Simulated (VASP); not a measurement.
Cd2TeS under changes of volume

One of the cells (31.680 Å³/atom); the others are scaled copies at fixed shape and fractional positions:

```
Te Cd S
1.0
     4.47164    0.00000    0.00000
    -2.23582    3.87255    0.00000
     0.00000    0.00000    7.31778
Te Cd S
1 2 1
Direct
  0.00000 0.00000 0.63004
  0.00000 0.00000 0.02425
  0.66667 0.33333 0.47354
  0.66667 0.33333 0.12016
```

The cell comes from a database or a generator and needn't be the stable form of this composition.

```yaml
Program: VASP 6.6.1
Functional: PBEsol
Potentials_or_basis: VASP PAW PBE potentials, release 64 (Te, Cd, S)
Cutoff: 520 eV
k_mesh: 7 × 7 × 4
Occupations: fermi-dirac, width 0.05 eV
Spin: no spin polarisation
```

```csv
volume (Å³/atom),energy over the lowest point (meV/atom),pressure (GPa),largest force (eV/Å)
29.195,0.00,0.3,0.043
29.816,0.69,-0.7,0.030
30.437,5.12,-1.6,0.038
31.680,23.53,-3.1,0.100
32.301,?,?,?
32.922,52.36,-4.3,0.152
```

Q: What does the run at 32.301 Å³/atom give?

A: Energy over the lowest point 36.80 meV/atom; pressure -3.7 GPa; largest force 0.127 eV/Å.

Worked out: A Birch-Murnaghan fit of order 3 (a polynomial in V^(-2/3)) to the other rows has its minimum at 29.40 Å³/atom with B0 = V·E''(V) = 49 GPa and B' = 4.7 at fixed shape and positions, which overstates the stiffness. It gives 36.80 meV/atom at 32.301 Å³/atom, against the run's 36.80, and -dE/dV = -3.7 GPa, against -3.7.

Energies are extrapolated to zero smearing.

Caveats: the PAW data sets were made with another functional, which shifts forces and pressure a little.

Cost: 6 timed runs behind this (PBEsol equation of state; inputs of 4 atoms) needed 52 to 80 s of wall time each (median 71 s), on one MPI rank of Intel Xeon 6975P-C (Granite Rapids). Launch command: `mpirun -np 1 vasp_std > vasp.out`. The hosts were shared, so the times are rough.
